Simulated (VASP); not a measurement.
# Ca3Y (I4/mmm) in VASP: a series of runs, part 2 of 2

VASP 6.6.1.

## (3) Single point, PBEsol

This run uses another cell than the first one, of 41.76 Å³/atom.

INCAR

```
ALGO = Normal
EDIFF = 1E-6
ENCUT = 520
GGA = PS
ISIF = 2
ISMEAR = -1
LASPH = True
LCHARG = False
LREAL = False
LWAVE = False
NBANDS = 28
NELM = 100
PREC = Accurate
SIGMA = 0.05
```

KPOINTS

```
k-points
0
Gamma
  6 6 6
```

POSCAR

```
Ca3Y
1.0
   -2.7413175760      2.7413175760      5.5573927996
    2.7413175760     -2.7413175760      5.5573927996
    2.7413175760      2.7413175760     -5.5573927996
Ca Y
3 1
Direct
    0.7500000000      0.2500000000      0.5000000000
    0.2500000000      0.7500000000      0.5000000000
    0.5000000000      0.5000000000      0.0000000000
    0.0000000000      0.0000000000      0.0000000000
```

Potentials or basis: VASP PAW PBE potentials, release 64 (Ca_sv, Y_sv).

Started as:

```console
$ cat potpaw_PBE.64/Ca_sv/POTCAR potpaw_PBE.64/Y_sv/POTCAR > POTCAR
$ mpirun -np 1 vasp_std > vasp.out
```

OUTCAR:

```text
EDIFF = 1E-6
   ENCUT = 520
   GGA = PS
   ISIF = 2
   ISMEAR = -1
   LASPH = True
   LREAL = False
   NELM = 100
   PREC = Accurate

 ion  position               nearest neighbor table
   1  0.750  0.250  0.500-
   2  0.250  0.750  0.500-
   3  0.500  0.500  0.000-
   4  0.000  0.000  0.000-

  LATTYP: Found a body centered tetragonal cell.
 ALAT       =     5.4826351520
 C/A-ratio  =     2.0272706994

  Lattice vectors:

 A1 = (  -2.7413175760,   2.7413175760,   5.5573927996)
 A2 = (   2.7413175760,  -2.7413175760,   5.5573927996)
 A3 = (   2.7413175760,   2.7413175760,  -5.5573927996)

Analysis of symmetry for initial positions (statically):
=====================================================================
 Subroutine PRICEL returns:
 Original cell was already a primitive cell.

 Routine SETGRP: Setting up the symmetry group for a
 body centered tetragonal supercell.

 Subroutine GETGRP returns: Found 16 space group operations
 (whereof 16 operations were pure point group operations)
[... 158 lines left out ...]

 Free energy of the ion-electron system (eV)
  ---------------------------------------------------
  ext. energy  EPLUGINS =         0.00000000
  ---------------------------------------------------
  free energy    TOTEN  =       -12.58757415 eV

  energy without entropy =      -12.53394482  energy(sigma->0) =      -12.56075949

 E-fermi :   1.9069     XC(G=0):  -8.0480

 val. band max:        1.8886055816   @ k =  -0.1667   0.1667   0.0000
 cond. band min:       1.9164073372   @ k =   0.3333   0.3333   0.0000
 fundamental gap:      0.0278017555
 Fermi energy:         1.9068649506

 k-point     1 :       0.0000    0.0000    0.0000
  band No.  band energies     occupation
      1     -41.8306      2.00000
      2     -39.7459      2.00000
      3     -39.7329      2.00000
      4     -39.7266      2.00000
      5     -21.7749      2.00000
      6     -21.7749      2.00000
[... 733 lines left out ...]
     27       3.6056      0.00000
     28       4.1852      0.00000

 [... further k-points ...]
[... 5 lines left out ...]
  --------------------------------------------------------------------------------------
  -------------------------------------------------------------------------------------
  Total       -2.0124256     -2.0124256     -2.1719763      0.0000000     -0.0000000      0.0000000
  in kB      -19.3010362    -19.3010362    -20.8312764      0.0000000     -0.0000000      0.0000000
  external PRESSURE =     -19.8111162 kB  Pullay stress =       0.0000000 kB

 VOLUME and BASIS-vectors are now :
 -----------------------------------------------------------------------------
  energy-cutoff  :      520.00
  volume of cell :      167.05
      direct lattice vectors                 reciprocal lattice vectors
    -2.741317576  2.741317576  5.557392800     0.000000000  0.182394045  0.089970246
     2.741317576 -2.741317576  5.557392800     0.182394045  0.000000000  0.089970246
     2.741317576  2.741317576 -5.557392800     0.182394045  0.182394045  0.000000000

 POSITION                                       TOTAL-FORCE (eV/Angst)
 -----------------------------------------------------------------------------------
      0.00000      2.74132      2.77870         0.000000      0.000000      0.000000
      2.74132      0.00000      2.77870        -0.000000     -0.000000     -0.000000
      0.00000      0.00000      5.55739         0.000000     -0.000000      0.000000
      0.00000      0.00000      0.00000         0.000000     -0.000000      0.000000
 -----------------------------------------------------------------------------------
    total drift:                               -0.000000      0.000000     -0.000000

  FREE ENERGIE OF THE ION-ELECTRON SYSTEM (eV)
  ---------------------------------------------------
  free  energy   TOTEN  =       -12.5875741517 eV

  energy  without entropy=      -12.5339448247  energy(sigma->0) =      -12.56075949
```

Run time: 4.5 min. Hardware: 1 thread of Intel Xeon 8259CL, shared host; peak memory 0.45 GiB.

What came out:

```
Free energy            : -12.5876 eV
Pressure               : -2.0 GPa
Band gap on the k mesh : zero (an odd number of electrons rules out a gap without spin polarisation)
```

Stress tensor (GPa, compression positive):
```
-1.93  0.00  0.00
 0.00 -1.93  0.00
 0.00  0.00 -2.08
```

Caveat: the PAW data sets were made with another functional, which shifts forces and pressure a little.

## (4) Single point, PBEsol

This run uses another cell than the first one, of 42.82 Å³/atom.

INCAR

```
PREC     = Accurate       # precision mode
ENCUT    = 520            # plane-wave cutoff, eV
EDIFF    = 1E-7           # SCF threshold, eV
ISMEAR   = -1             # smearing method
SIGMA    = 0.05           # smearing width, eV
LREAL    = False          # projectors in reciprocal space
LASPH    = True           # aspherical terms in the spheres
NELM     = 60             # most SCF steps
ALGO     = Normal         # electronic algorithm
ISIF     = 2              # what is computed and relaxed
LWAVE    = False          # write WAVECAR
LCHARG   = True           # write CHGCAR
GGA      = PS             # functional
LELF     = True           # ELF
LVHAR    = True         
NBANDS   = 28             # bands
```

KPOINTS

```
regular mesh
0
Gamma
  6 6 6
```

POSCAR

```
Ca3Y
1.0
   -2.7642585386      2.7642585386      5.6039003409
    2.7642585386     -2.7642585386      5.6039003409
    2.7642585386      2.7642585386     -5.6039003409
Ca Y
3 1
Direct
    0.7500000000      0.2500000000      0.5000000000
    0.2500000000      0.7500000000      0.5000000000
    0.5000000000      0.5000000000      0.0000000000
    0.0000000000      0.0000000000      0.0000000000
```

Potentials or basis: VASP PAW PBE potentials, release 64 (Ca_sv, Y_sv).

Started as:

```console
$ cat potpaw_PBE.64/Ca_sv/POTCAR potpaw_PBE.64/Y_sv/POTCAR > POTCAR
$ mpirun -np 1 vasp_std > vasp.out
```

OUTCAR:

```text
PREC = Accurate
   ENCUT = 520
   EDIFF = 1E-7
   ISMEAR = -1
   LREAL = False
   LASPH = True
   NELM = 60
   ISIF = 2
   GGA = PS

 ion  position               nearest neighbor table
   1  0.750  0.250  0.500-
   2  0.250  0.750  0.500-
   3  0.500  0.500  0.000-
   4  0.000  0.000  0.000-

  LATTYP: Found a body centered tetragonal cell.
 ALAT       =     5.5285170772
 C/A-ratio  =     2.0272706994

[... 195 lines left out ...]
      3     -39.8959      2.00000
      4     -39.8882      2.00000
      5     -21.9339      2.00000
      6     -21.9339      2.00000
[... 733 lines left out ...]
     27       3.4878      0.00000
     28       4.0353      0.00000

 [... further k-points ...]
[... 5 lines left out ...]
  --------------------------------------------------------------------------------------
  -------------------------------------------------------------------------------------
  Total       -2.4762786     -2.4762786     -2.6341288      0.0000000     -0.0000000      0.0000000
  in kB      -23.1634039    -23.1634039    -24.6399532      0.0000000     -0.0000000      0.0000000
  external PRESSURE =     -23.6555870 kB  Pullay stress =       0.0000000 kB

 VOLUME and BASIS-vectors are now :
 -----------------------------------------------------------------------------
  energy-cutoff  :      520.00
  volume of cell :      171.28
      direct lattice vectors                 reciprocal lattice vectors
    -2.764258539  2.764258539  5.603900341     0.000000000  0.180880331  0.089223571
     2.764258539 -2.764258539  5.603900341     0.180880331  0.000000000  0.089223571
     2.764258539  2.764258539 -5.603900341     0.180880331  0.180880331  0.000000000

 POSITION                                       TOTAL-FORCE (eV/Angst)
 -----------------------------------------------------------------------------------
      0.00000      2.76426      2.80195        -0.000000     -0.000000     -0.000000
      2.76426      0.00000      2.80195        -0.000000      0.000000     -0.000000
      0.00000      0.00000      5.60390         0.000000     -0.000000      0.000000
      0.00000      0.00000      0.00000         0.000000     -0.000000      0.000000
 -----------------------------------------------------------------------------------
    total drift:                                0.000000      0.000000      0.000000

  FREE ENERGIE OF THE ION-ELECTRON SYSTEM (eV)
  ---------------------------------------------------
  free  energy   TOTEN  =       -12.5308268110 eV

  energy  without entropy=      -12.4773570886  energy(sigma->0) =      -12.50409195
```

Wall time 7.6 min (1 thread of Intel Xeon 8259CL, shared host); peak memory 0.49 GiB.

What came out:

```
Free energy            : -12.5308 eV
Pressure               : -2.4 GPa
Band gap on the k mesh : zero (an odd number of electrons rules out a gap without spin polarisation)
```

Stress tensor (GPa, compression positive):
```
-2.32  0.00  0.00
 0.00 -2.32  0.00
 0.00  0.00 -2.46
```

Caveat: the PAW data sets were made with another functional, which shifts forces and pressure a little.

## (5) Summary

| cell | gap on the mesh (eV) | pressure (GPa) |
| --- | --- | --- |
| a = 6.718 Å, angles 132.3, 132.3, 69.8°, 4 atoms | none | -1.5 |
| a = 6.776 Å, angles 132.3, 132.3, 69.8°, 4 atoms | none | -2.0 |
| a = 6.833 Å, angles 132.3, 132.3, 69.8°, 4 atoms | none | -2.4 |

Alike in all rows: task single point; level PBEsol; potentials or basis VASP PAW PBE potentials, release 64 (Ca_sv, Y_sv); no spin polarisation; k mesh 6 × 6 × 6; cutoff (eV) 520; smearing fermi-dirac 0.05 eV.

Caveats: the PAW data sets were made with another functional, which shifts forces and pressure a little.

Total energies depend on the potentials used, so only differences within one code and one set of settings carry meaning.
